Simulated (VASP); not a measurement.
# Ca3Mg (P-6m2) in VASP: single point with r2SCAN

Aim: the single point of Ca3Mg with r2SCAN.

Everything below comes from runs of VASP 6.6.1. Logs are shortened: lines on timing, memory, paths and dates and some standing lists are left out, and cuts for length are marked.

### 1 The cell of the first run

It takes space group P-6m2 (No. 187, hexagonal). The conventional cell has a = 3.824 Å, b = 3.824 Å, c = 12.724 Å, α = 90.00°, β = 90.00°, γ = 120.00°. Within 5.0 Å of Ca (site symmetry -6m2) lie 12 Ca at 3.82 to 4.16 Å. Within 4.7 Å of Ca (site symmetry 3m) lie 3 Mg at 3.59 Å and 9 Ca at 3.82 to 4.16 Å. Within 4.7 Å of Mg (site symmetry -6m2) lie 6 Ca at 3.59 Å and 6 Mg at 3.82 Å.

### 2 Single point, r2SCAN (functional r2SCAN, strained)

POSCAR

```
Ca3Mg
1.0
    3.8238318015      0.0000000000      0.0000000000
   -1.9119159008      3.3115354799      0.0000000000
    0.0000000000      0.0000000000     12.7237961186
Ca Mg
3 1
Direct
    0.6666666700      0.3333333300      0.0000000000
    0.0000000000      0.0000000000      0.2775560961
    0.0000000000      0.0000000000      0.7224439039
    0.6666666700      0.3333333300      0.5000000000
```

INCAR.step1

```
SYSTEM = Ca3Mg
  PREC = Accurate
  ENCUT = 520
  ISMEAR = 0
  SIGMA = 0.1
  LREAL = .FALSE.
  LASPH = .TRUE.
  NELM = 100
  NBANDS = 24
  GGA = PE
  ALGO = Normal
  EDIFF = 1E-4
  LWAVE = .TRUE.
  LCHARG = .FALSE.
```

INCAR.step2

```
SYSTEM = Ca3Mg
  PREC = Accurate
  ENCUT = 520
  EDIFF = 1E-7
  ISMEAR = 0
  SIGMA = 0.1
  LREAL = .FALSE.
  LASPH = .TRUE.
  NELM = 100
  ALGO = Normal
  ISIF = 2
  LWAVE = .FALSE.
  LCHARG = .FALSE.
  METAGGA = R2SCAN
  LMIXTAU = .TRUE.
  NBANDS = 24
  ISTART = 1
```

KPOINTS

```
regular mesh
0
G
  12 12 4
  0 0 0
```

Potentials or basis: VASP PAW PBE potentials, release 64 (Ca_sv, Mg).

Started as:

```console
cat potpaw_PBE.64/Ca_sv/POTCAR potpaw_PBE.64/Mg/POTCAR > POTCAR
cp INCAR.step1 INCAR
mpirun -np 1 vasp_std > vasp.out
cp INCAR.step2 INCAR
mpirun -np 1 vasp_std > vasp.out
```

OUTCAR:

```text
SYSTEM = Ca3Mg
   PREC = Accurate
   ENCUT = 520
   EDIFF = 1E-7
   ISMEAR = 0
   LREAL = .FALSE.
   LASPH = .TRUE.
   NELM = 100
   ISIF = 2
   METAGGA = R2SCAN
   ISTART = 1

 ion  position               nearest neighbor table
   1  0.667  0.333  0.000-
   2  0.000  0.000  0.278-
   3  0.000  0.000  0.722-
   4  0.667  0.333  0.500-

  LATTYP: Found a hexagonal cell.
 ALAT       =     3.8238318015
 C/A-ratio  =     3.3274989014

  Lattice vectors:

 A1 = (   3.8238318015,   0.0000000000,   0.0000000000)
 A2 = (  -1.9119159008,   3.3115354799,   0.0000000000)
 A3 = (   0.0000000000,   0.0000000000,  12.7237961186)

Analysis of symmetry for initial positions (statically):
=====================================================================
 Subroutine PRICEL returns:
 Original cell was already a primitive cell.

 Routine SETGRP: Setting up the symmetry group for a
 hexagonal supercell.

 Subroutine GETGRP returns: Found 12 space group operations
 (whereof 12 operations were pure point group operations)
 out of a pool of 24 trial point group operations.

The static configuration has the point symmetry D_3h.

Analysis of symmetry for dynamics (positions and initial velocities):
=====================================================================
 Subroutine PRICEL returns:
 Original cell was already a primitive cell.

 Routine SETGRP: Setting up the symmetry group for a
 hexagonal supercell.

 Subroutine GETGRP returns: Found 12 space group operations
 (whereof 12 operations were pure point group operations)
 out of a pool of 24 trial point group operations.

The dynamic configuration has the point symmetry D_3h.

 Subroutine INISYM returns: Found 12 space group operations
 (whereof 12 operations are pure point group operations),
 and found     1 'primitive' translations

----------------------------------------------------------------------------------------

                                     Primitive cell

  volume of cell :     161.1183

  direct lattice vectors                    reciprocal lattice vectors
     3.823831801  0.000000000  0.000000000     0.261517779  0.150987360  0.000000000
[... 78 lines left out ...]
   NGX,Y,Z   is equivalent  to a cutoff of  12.17, 12.17, 12.54 a.u.
   NGXF,Y,Z  is equivalent  to a cutoff of  24.35, 24.35, 25.09 a.u.
 SYSTEM =  Ca3Mg
   PREC   = accura    normal or accurate (medium, high low for compatibility)
   ISTART =      1    job   : 0-new  1-cont  2-samecut
   ICHARG =      0    charge: 1-file 2-atom 10-const
   ISPIN  =      1    spin polarized calculation?
   LNONCOLLINEAR =      F non collinear calculations
   LSORBIT =      F    spin-orbit coupling
   LASPH  =      T    aspherical Exc in radial PAW
   ENCUT  =  520.0 eV  38.22 Ry    6.18 a.u.   7.11  7.11 23.66*2*pi/ulx,y,z
   NELM   =    100;   NELMIN=  2; NELMDL=  0     # of ELM steps
   EDIFF  = 0.1E-06   stopping-criterion for ELM
   LREAL  =      F    real-space projection
   EDIFFG = 0.1E-05   stopping-criterion for IOM
   NSW    =      0    number of steps for IOM
   IBRION =     -1    ionic relax: 0-MD 1-quasi-New 2-CG
   NFREE  =      0    steps in history (QN), initial steepest desc. (CG)
   ISIF   =      2    stress and relaxation
   ISYM   =      2    0-nonsym 1-usesym 2-fastsym
   POTIM  = 0.5000    time-step for ionic-motion
   TEBEG  =    0.0;   TEEND  =   0.0 temperature during run
   PSTRESS=    0.0 pullay stress
   NELECT =      32.0000    total number of electrons
   NUPDOWN=      -1.0000    fix difference up-down
   EMIN   =  10.00;   EMAX   =-10.00  energy-range for DOS
   EFERMI =   0.00;   METHOD = LEGACY
   ISMEAR =     0;   SIGMA  =   0.10  broadening in eV -4-tet -1-fermi 0-gaus
   EFERMI_NEDOS =   21; number of points for ismear=-14 and -15
   IALGO  =     38    algorithm
   IMIX   =      4    mixing-type and parameters
     AMIX     =   0.40;   BMIX     =  1.00
     AMIX_MAG =   1.60;   BMIX_MAG =  1.00
  volume/ion in A,a.u.               =      40.28       271.82
  Fermi-wavevector in a.u.,A,eV,Ry     =   0.955161  1.804992 12.413035  0.912332
  Thomas-Fermi vector in A             =   2.083973
   LORBIT       =      0    0 simple, 1 ext, 2 COOP (PROOUT), +10 PAW based schemes
   METAGGA = R2SCAN    functional components
   LHFCALC =     F    Hartree Fock is set to
   AEXX    =    0.0000 exact exchange contribution
   IVDW    =     0    specifies the selected vdW correction
   LEPSILON=     F    determine dielectric tensor
   LRPA    =     F    only Hartree local field effects (RPA)
 non-spin polarized calculation
 Gauss-broadening in eV      SIGMA  =   0.10
  energy-cutoff  :      520.00
  volume of cell :      161.12
 maximum number of plane-waves:      4380
   NGX = 15   NGY = 15   NGZ = 47

 number of electron      31.9999995 magnetization

 Free energy of the ion-electron system (eV)
  ---------------------------------------------------
  ext. energy  EPLUGINS =         0.00000000
  ---------------------------------------------------
  free energy    TOTEN  =       -24.93964195 eV

  energy without entropy =      -24.92193643  energy(sigma->0) =      -24.93078919

 E-fermi :   1.7832     XC(G=0):  -8.1205

 val. band max:        1.7626518681   @ k =   0.0833   0.0000   0.2500
 cond. band min:       1.7908388181   @ k =   0.5000   0.0000   0.0000
 fundamental gap:      0.0281869501
 Fermi energy:         1.7832248203

 k-point     1 :       0.0000    0.0000    0.0000
  band No.  band energies     occupation
      1     -42.2066      2.00000
      2     -42.0267      2.00000
      3     -42.0267      2.00000
      4     -22.2892      2.00000
      5     -22.2436      2.00000
      6     -22.2435      2.00000
[... 637 lines left out ...]
     23       4.7182      0.00000
     24       4.8716      0.00000

 [... further k-points ...]
[... 5 lines left out ...]
  --------------------------------------------------------------------------------------
  -------------------------------------------------------------------------------------
  Total       -0.0168966     -0.0168966     -2.6193802      0.0000000     -0.0000000      0.0000000
  in kB       -0.1680213     -0.1680213    -26.0473911      0.0000000     -0.0000000      0.0000000
  external PRESSURE =      -8.7944779 kB  Pullay stress =       0.0000000 kB

 VOLUME and BASIS-vectors are now :
 -----------------------------------------------------------------------------
  energy-cutoff  :      520.00
  volume of cell :      161.12
      direct lattice vectors                 reciprocal lattice vectors
     3.823831801  0.000000000  0.000000000     0.261517779  0.150987360  0.000000000
    -1.911915901  3.311535480  0.000000000     0.000000000  0.301974720  0.000000000
     0.000000000  0.000000000 12.723796119     0.000000000  0.000000000  0.078592897

 POSITION                                       TOTAL-FORCE (eV/Angst)
 -----------------------------------------------------------------------------------
      1.91192      1.10385      0.00000         0.000000     -0.000000      0.000000
      0.00000      0.00000      3.53157        -0.000000      0.000000     -0.072683
      0.00000      0.00000      9.19223        -0.000000      0.000000      0.072683
      1.91192      1.10385      6.36190        -0.000000      0.000000      0.000000
 -----------------------------------------------------------------------------------
    total drift:                               -0.000017      0.000010     -0.000000

  FREE ENERGIE OF THE ION-ELECTRON SYSTEM (eV)
  ---------------------------------------------------
  free  energy   TOTEN  =       -24.9396419455 eV

  energy  without entropy=      -24.9219364329  energy(sigma->0) =      -24.93078919
```

OSZICAR.step1:

```text
N       E                     dE             d eps       ncg     rms          rms(c)
DAV:   1     0.275513538496E+03    0.27551E+03   -0.15095E+04  2792   0.117E+03
DAV:   2     0.106704768099E+02   -0.26484E+03   -0.25910E+03  2928   0.348E+02
DAV:   3    -0.574466920751E+01   -0.16415E+02   -0.15840E+02  5184   0.601E+01
DAV:   4    -0.712499266349E+01   -0.13803E+01   -0.13672E+01  4288   0.165E+01
DAV:   5    -0.717620714036E+01   -0.51214E-01   -0.51195E-01  4240   0.330E+00    0.399E+00
DAV:   6    -0.708284588618E+01    0.93361E-01   -0.27310E-01  3520   0.265E+00    0.244E+00
DAV:   7    -0.708053743572E+01    0.23085E-02   -0.96381E-02  3736   0.205E+00    0.968E-01
DAV:   8    -0.707384392399E+01    0.66935E-02   -0.33050E-02  3632   0.111E+00    0.210E-01
DAV:   9    -0.707237945820E+01    0.14645E-02   -0.48046E-03  4032   0.414E-01    0.694E-02
DAV:  10    -0.707232488093E+01    0.54577E-04   -0.11697E-03  4120   0.164E-01    0.270E-02
DAV:  11    -0.707233145016E+01   -0.65692E-05   -0.91039E-05  2720   0.598E-02
   1 F= -.70723315E+01 E0= -.70628848E+01  d E =-.188932E-01
```

It took 8.4 min on 1 thread of Intel Xeon 6975P-C (Granite Rapids), shared host; peak memory 0.41 GiB.

Results:

* Free energy: -24.9396 eV
* Pressure: -0.9 GPa
* Largest force: 0.073 eV/Å
* Band gap on the k mesh: zero (band 16 reaches 2.09 eV, above the bottom of band 17 at 1.16 eV)

Forces on the atoms (eV/Å):
```
Ca   0.000  0.000  0.000
Ca   0.000  0.000 -0.073
Ca   0.000  0.000  0.073
Mg   0.000  0.000  0.000
```

Caveat: the cell differs from its parent crystal (functional r2SCAN, strained); the PAW data sets were made with another functional, which shifts forces and pressure a little.
